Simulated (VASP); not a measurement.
# Ce2BiO2 (I4/mmm) in VASP: single point with r2SCAN

Aim: the single point of Ce2BiO2 with r2SCAN.

Everything below comes from runs of VASP 6.6.1. Logs are shortened: lines on timing, memory, paths and dates and some standing lists are left out, and cuts for length are marked.

## (1) The cell of the first run

The structure is tetragonal, space group I4/mmm (No. 139). The conventional cell has a = 3.958 Å, b = 3.958 Å, c = 12.615 Å, α = 90.00°, β = 90.00°, γ = 90.00°. Within 3.1 Å of Ce (site symmetry 4mm) lie 4 O at 2.31 Å. Within 4.5 Å of Bi (site symmetry 4/mmm) lie 10 Ce at 3.41 to 4.35 Å and 8 O at 3.72 Å and 4 Bi at 3.96 Å. O (site symmetry -4m2) has 4 Ce at 2.31 Å and 4 O at 2.80 Å within 3.1 Å.

## (2) Single point, r2SCAN

POSCAR

```
Ce2BiO2
1.0
   -1.9790677572      1.9790677572      6.3076475397
    1.9790677572     -1.9790677572      6.3076475397
    1.9790677572      1.9790677572     -6.3076475397
Ce Bi O
2 1 2
Direct
    0.3450178183      0.3450178183      0.0000000000
    0.6549821817      0.6549821817      0.0000000000
    0.0000000000      0.0000000000      0.0000000000
    0.2500000000      0.7500000000      0.5000000000
    0.7500000000      0.2500000000      0.5000000000
```

INCAR.step1

```
PREC = Accurate
ENCUT = 520
ISMEAR = -1
SIGMA = 0.1
LREAL = False
LASPH = True
NELM = 80
NBANDS = 34
GGA = PE
ALGO = Normal
EDIFF = 1E-4
LWAVE = True
LCHARG = False
```

INCAR.step2

```
PREC = Accurate
ENCUT = 520
EDIFF = 1E-6
ISMEAR = -1
SIGMA = 0.1
LREAL = False
LASPH = True
NELM = 80
ALGO = Normal
ISIF = 2
LWAVE = False
LCHARG = True
METAGGA = R2SCAN
LMIXTAU = True
LELF = True
LVHAR = True
NBANDS = 34
ISTART = 1
```

KPOINTS

```
Automatic mesh
0
Gamma
  6 6 6
```

Potentials or basis: VASP PAW PBE potentials, release 64 (Ce, Bi_d, O).

Started as:

```console
cat potpaw_PBE.64/Ce/POTCAR potpaw_PBE.64/Bi_d/POTCAR potpaw_PBE.64/O/POTCAR > POTCAR
cp INCAR.step1 INCAR
mpirun -np 1 vasp_std > vasp.out
cp INCAR.step2 INCAR
mpirun -np 1 vasp_std > vasp.out
```

OUTCAR:

```text
PREC = Accurate
   ENCUT = 520
   EDIFF = 1E-6
   ISMEAR = -1
   LREAL = False
   LASPH = True
   NELM = 80
   ISIF = 2
   METAGGA = R2SCAN
   ISTART = 1

 ion  position               nearest neighbor table
   1  0.345  0.345  0.000-   4 2.31   5 2.31   4 2.31   5 2.31   3 3.41   3 3.41   3 3.41   3 3.41

   2  0.655  0.655  0.000-   4 2.31   5 2.31   4 2.31   5 2.31   3 3.41   3 3.41   3 3.41   3 3.41

   3  0.000  0.000  0.000-   2 3.41   2 3.41   2 3.41   1 3.41   1 3.41   1 3.41   2 3.41   1 3.41

   4  0.250  0.750  0.500-   1 2.31   2 2.31   1 2.31   2 2.31
   5  0.750  0.250  0.500-   1 2.31   2 2.31   1 2.31   2 2.31

  LATTYP: Found a body centered tetragonal cell.
 ALAT       =     3.9581355144
 C/A-ratio  =     3.1871811952

  Lattice vectors:

 A1 = (  -1.9790677572,   1.9790677572,   6.3076475397)
 A2 = (   1.9790677572,  -1.9790677572,   6.3076475397)
 A3 = (   1.9790677572,   1.9790677572,  -6.3076475397)

Analysis of symmetry for initial positions (statically):
=====================================================================
 Subroutine PRICEL returns:
 Original cell was already a primitive cell.

 Routine SETGRP: Setting up the symmetry group for a
 body centered tetragonal supercell.

 Subroutine GETGRP returns: Found 16 space group operations
 (whereof 16 operations were pure point group operations)
 out of a pool of 16 trial point group operations.

The static configuration has the point symmetry D_4h.

Analysis of symmetry for dynamics (positions and initial velocities):
=====================================================================
 Subroutine PRICEL returns:
 Original cell was already a primitive cell.

 Routine SETGRP: Setting up the symmetry group for a
 body centered tetragonal supercell.

 Subroutine GETGRP returns: Found 16 space group operations
 (whereof 16 operations were pure point group operations)
 out of a pool of 16 trial point group operations.

The dynamic configuration has the point symmetry D_4h.

 Subroutine INISYM returns: Found 16 space group operations
 (whereof 16 operations are pure point group operations),
 and found     1 'primitive' translations

----------------------------------------------------------------------------------------

                                     Primitive cell

  volume of cell :      98.8209

  direct lattice vectors                    reciprocal lattice vectors
    -1.979067757  1.979067757  6.307647540     0.000000000  0.252644205  0.079268855
     1.979067757 -1.979067757  6.307647540     0.252644205  0.000000000  0.079268855
     1.979067757  1.979067757 -6.307647540     0.252644205  0.252644205  0.000000000

  length of vectors
     6.900712707  6.900712707  6.900712707     0.264787926  0.264787926  0.357292861

  position of ions in fractional coordinates (direct lattice)
     0.345017818  0.345017818  0.000000000
     0.654982182  0.654982182  0.000000000
     0.000000000  0.000000000  0.000000000
     0.250000000  0.750000000  0.500000000
     0.750000000  0.250000000  0.500000000

  ion indices of the primitive-cell ions
   primitive index   ion index
                 1           1
                 2           2
                 3           3
                 4           4
                 5           5

----------------------------------------------------------------------------------------

 KPOINTS: Automatic mesh

Automatic generation of k-mesh.
 Grid dimensions read from file:
 generate k-points for:    6    6    6

 Generating k-lattice:

  Cartesian coordinates                     Fractional coordinates (reciprocal lattice)
     0.000000000  0.042107367  0.013211476     0.166666667  0.000000000 -0.000000000
     0.042107367  0.000000000  0.013211476     0.000000000  0.166666667 -0.000000000
     0.042107367  0.042107367  0.000000000     0.000000000  0.000000000  0.166666667

  Length of vectors
     0.044131321  0.044131321  0.059548810

  Shift w.r.t. Gamma in fractional coordinates (k-lattice)
     0.000000000  0.000000000  0.000000000

 Subroutine IBZKPT returns following result:
 ===========================================

 Found     30 irreducible k-points:

 Following reciprocal coordinates:
            Coordinates               Weight
  0.000000  0.000000  0.000000      1.000000
  0.166667  0.000000  0.000000      8.000000
  0.333333 -0.000000  0.000000      8.000000
  0.500000 -0.000000  0.000000      4.000000
  0.166667  0.166667  0.000000      8.000000
  0.333333  0.166667  0.000000     16.000000
[... 16 lines left out ...]
 -0.333333 -0.333333  0.166667      8.000000
 -0.166667 -0.333333  0.166667      8.000000
 [... further k-points ...]
   k-points           NKPTS =     30   k-points in BZ     NKDIM =     30   number of bands    NBANDS=     34
   number of dos      NEDOS =    301   number of ions     NIONS =      5
   total plane-waves  NPLWV = 157464
   dimension x,y,z NGX =    54 NGY =   54 NGZ =   54
   dimension x,y,z NGXF=   108 NGYF=  108 NGZF=  108
   ions per type =               2   1   2
   NGX,Y,Z   is equivalent  to a cutoff of  13.01, 13.01, 13.01 a.u.
   NGXF,Y,Z  is equivalent  to a cutoff of  26.02, 26.02, 26.02 a.u.
 SYSTEM =  unknown system
   PREC   = accura    normal or accurate (medium, high low for compatibility)
   ISTART =      1    job   : 0-new  1-cont  2-samecut
   ICHARG =      0    charge: 1-file 2-atom 10-const
   ISPIN  =      1    spin polarized calculation?
   LNONCOLLINEAR =      F non collinear calculations
   LSORBIT =      F    spin-orbit coupling
   LASPH  =      T    aspherical Exc in radial PAW
   ENCUT  =  520.0 eV  38.22 Ry    6.18 a.u.  12.83 12.83 12.83*2*pi/ulx,y,z
   NELM   =     80;   NELMIN=  2; NELMDL=  0     # of ELM steps
   EDIFF  = 0.1E-05   stopping-criterion for ELM
   LREAL  =      F    real-space projection
   EDIFFG = 0.1E-04   stopping-criterion for IOM
   NSW    =      0    number of steps for IOM
   IBRION =     -1    ionic relax: 0-MD 1-quasi-New 2-CG
   NFREE  =      0    steps in history (QN), initial steepest desc. (CG)
   ISIF   =      2    stress and relaxation
   ISYM   =      2    0-nonsym 1-usesym 2-fastsym
   POTIM  = 0.5000    time-step for ionic-motion
   TEBEG  =    0.0;   TEEND  =   0.0 temperature during run
   PSTRESS=    0.0 pullay stress
   NELECT =      51.0000    total number of electrons
   NUPDOWN=      -1.0000    fix difference up-down
   EMIN   =  10.00;   EMAX   =-10.00  energy-range for DOS
   EFERMI =   0.00;   METHOD = LEGACY
   ISMEAR =    -1;   SIGMA  =   0.10  broadening in eV -4-tet -1-fermi 0-gaus
   EFERMI_NEDOS =   21; number of points for ismear=-14 and -15
   IALGO  =     38    algorithm
   IMIX   =      4    mixing-type and parameters
     AMIX     =   0.40;   BMIX     =  1.00
     AMIX_MAG =   1.60;   BMIX_MAG =  1.00
  volume/ion in A,a.u.               =      19.76       133.38
  Fermi-wavevector in a.u.,A,eV,Ry     =   1.313153  2.481499 23.461487  1.724371
  Thomas-Fermi vector in A             =   2.443496
   LORBIT       =      0    0 simple, 1 ext, 2 COOP (PROOUT), +10 PAW based schemes
   METAGGA = R2SCAN    functional components
   LHFCALC =     F    Hartree Fock is set to
   AEXX    =    0.0000 exact exchange contribution
   IVDW    =     0    specifies the selected vdW correction
   LEPSILON=     F    determine dielectric tensor
   LRPA    =     F    only Hartree local field effects (RPA)
 non-spin polarized calculation
  energy-cutoff  :      520.00
  volume of cell :       98.82
 maximum number of plane-waves:      2719
 NGX is ok and might be reduce to    54
   NGX = 25   NGY = 25   NGZ = 25

 number of electron      51.0000001 magnetization

 Free energy of the ion-electron system (eV)
  ---------------------------------------------------
  ext. energy  EPLUGINS =         0.00000000
  ---------------------------------------------------
  free energy    TOTEN  =      -146.30134292 eV

  energy without entropy =     -145.97277245  energy(sigma->0) =     -146.13705768

 E-fermi :   8.5557     XC(G=0): -11.5797

 val. band max:        8.3004681037   @ k =   0.0000   0.0000   0.0000
 cond. band min:       8.5950335334   @ k =   0.0000   0.0000   0.0000
 fundamental gap:      0.2945654297
 Fermi energy:         8.5557243593

 k-point     1 :       0.0000    0.0000    0.0000
  band No.  band energies     occupation
      1     -27.8238      2.00000
      2     -27.5729      2.00000
      3     -14.2062      2.00000
      4     -14.1890      2.00000
      5     -14.1827      2.00000
      6     -14.1827      2.00000
[... 26 lines left out ...]
     33       9.1861      0.00365
     34       9.1861      0.00365

 k-point     2 :       0.1667    0.0000    0.0000
  band No.  band energies     occupation
      1     -27.7944      2.00000
      2     -27.5766      2.00000
      3     -14.1974      2.00000
      4     -14.1948      2.00000
      5     -14.1873      2.00000
      6     -14.1804      2.00000
[... 26 lines left out ...]
     33       9.1578      0.00484
     34       9.1698      0.00430

 k-point     3 :       0.3333   -0.0000    0.0000
  band No.  band energies     occupation
      1     -27.7235      2.00000
      2     -27.5967      2.00000
      3     -14.2066      2.00000
      4     -14.1956      2.00000
      5     -14.1846      2.00000
      6     -14.1761      2.00000
[... 26 lines left out ...]
     33       9.0751      0.01104
     34       9.1016      0.00848

 k-point     4 :       0.5000   -0.0000    0.0000
  band No.  band energies     occupation
      1     -27.6550      2.00000
      2     -27.6397      2.00000
      3     -14.2125      2.00000
      4     -14.1964      2.00000
      5     -14.1805      2.00000
      6     -14.1740      2.00000
[... 26 lines left out ...]
     33       9.0193      0.01920
     34       9.0712      0.01147

 k-point     5 :       0.1667    0.1667    0.0000
  band No.  band energies     occupation
      1     -27.7655      2.00000
      2     -27.5802      2.00000
      3     -14.2079      2.00000
      4     -14.1914      2.00000
      5     -14.1867      2.00000
      6     -14.1827      2.00000
[... 621 lines left out ...]
 k-point    22 :      -0.1667    0.5000    0.1667
  band No.  band energies     occupation
      1     -27.7160      2.00000
      2     -27.6047      2.00000
      3     -14.2067      2.00000
      4     -14.2013      2.00000
      5     -14.1849      2.00000
      6     -14.1759      2.00000
[... 26 lines left out ...]
     33       9.0722      0.01137
     34       9.0849      0.01001

 k-point    23 :      -0.3333   -0.3333    0.1667
  band No.  band energies     occupation
      1     -27.7577      2.00000
      2     -27.5885      2.00000
      3     -14.2032      2.00000
      4     -14.1890      2.00000
      5     -14.1868      2.00000
      6     -14.1859      2.00000
[... 26 lines left out ...]
     33       9.0811      0.01040
     34       9.1457      0.00547

 k-point    24 :      -0.1667   -0.3333    0.1667
  band No.  band energies     occupation
      1     -27.7876      2.00000
      2     -27.5837      2.00000
      3     -14.1976      2.00000
      4     -14.1949      2.00000
      5     -14.1904      2.00000
      6     -14.1801      2.00000
[... 26 lines left out ...]
     33       9.1296      0.00641
     34       9.1318      0.00628

 [... further k-points ...]
[... 5 lines left out ...]
  --------------------------------------------------------------------------------------
  -------------------------------------------------------------------------------------
  Total        2.9344854      2.9344854      2.9136582      0.0000000      0.0000000      0.0000000
  in kB       47.5766434     47.5766434     47.2389736      0.0000000      0.0000000      0.0000000
  external PRESSURE =      47.4640868 kB  Pullay stress =       0.0000000 kB

 VOLUME and BASIS-vectors are now :
 -----------------------------------------------------------------------------
  energy-cutoff  :      520.00
  volume of cell :       98.82
      direct lattice vectors                 reciprocal lattice vectors
    -1.979067757  1.979067757  6.307647540     0.000000000  0.252644205  0.079268855
     1.979067757 -1.979067757  6.307647540     0.252644205  0.000000000  0.079268855
     1.979067757  1.979067757 -6.307647540     0.252644205  0.252644205  0.000000000

 POSITION                                       TOTAL-FORCE (eV/Angst)
 -----------------------------------------------------------------------------------
      0.00000      0.00000      4.35250         0.000000      0.000000      0.003371
      0.00000      0.00000      8.26279        -0.000000     -0.000000     -0.003371
      0.00000      0.00000      0.00000         0.000000      0.000000      0.000000
      1.97907      0.00000      3.15382         0.000000      0.000000      0.000000
      0.00000      1.97907      3.15382         0.000000      0.000000      0.000000
 -----------------------------------------------------------------------------------
    total drift:                                0.000000      0.000000     -0.000000

  FREE ENERGIE OF THE ION-ELECTRON SYSTEM (eV)
  ---------------------------------------------------
  free  energy   TOTEN  =      -146.3013429155 eV

  energy  without entropy=     -145.9727724524  energy(sigma->0) =     -146.13705768
```

Run time: 35 min. Hardware: 1 thread of Intel Xeon Platinum 8375C at 2.90GHz (Ice Lake), shared host; peak memory 0.52 GiB.

What came out:

```
Free energy            : -146.3013 eV
Pressure               : 4.7 GPa
Largest force          : 0.003 eV/Å
Band gap on the k mesh : zero (an odd number of electrons rules out a gap without spin polarisation)
```

Forces in eV/Å, atoms in the order of the input:
```
Ce   0.000  0.000  0.003
Ce   0.000  0.000 -0.003
Bi   0.000  0.000  0.000
O    0.000  0.000  0.000
O    0.000  0.000  0.000
```

Levels at points of the mesh, in eV from the Fermi level:
| k point | band 23 | band 24 | band 25 | band 26 | band 27 | band 28 |
| --- | --- | --- | --- | --- | --- | --- |
| (0.00, 0.00, 0.00) | -1.45 | -0.26 | -0.26 | 0.04 | 0.12 | 0.13 |
| (0.50, 0.00, 0.00) | -3.22 | -1.78 | -0.51 | 0.13 | 0.19 | 0.27 |
| (0.50, 0.50, 0.00) | -3.35 | -3.32 | -1.96 | 0.20 | 0.21 | 0.23 |
| (0.50, 0.50, 0.50) | -2.71 | -0.44 | -0.44 | 0.05 | 0.08 | 0.14 |

Caveat: the cell stands under pressure; the PAW data sets were made with another functional, which shifts forces and pressure a little; spin-orbit coupling is left out, which moves the levels of the heavy elements; an odd number of electrons without spin polarisation forces a metal; a magnetic or distorted state may lie lower; the run has no spin polarisation; semilocal functionals describe open f shells poorly, which spoils levels, moments and volumes. With open d or f shells a metallic result of r2SCAN can be an artefact of self-interaction; +U or a hybrid may open a gap.
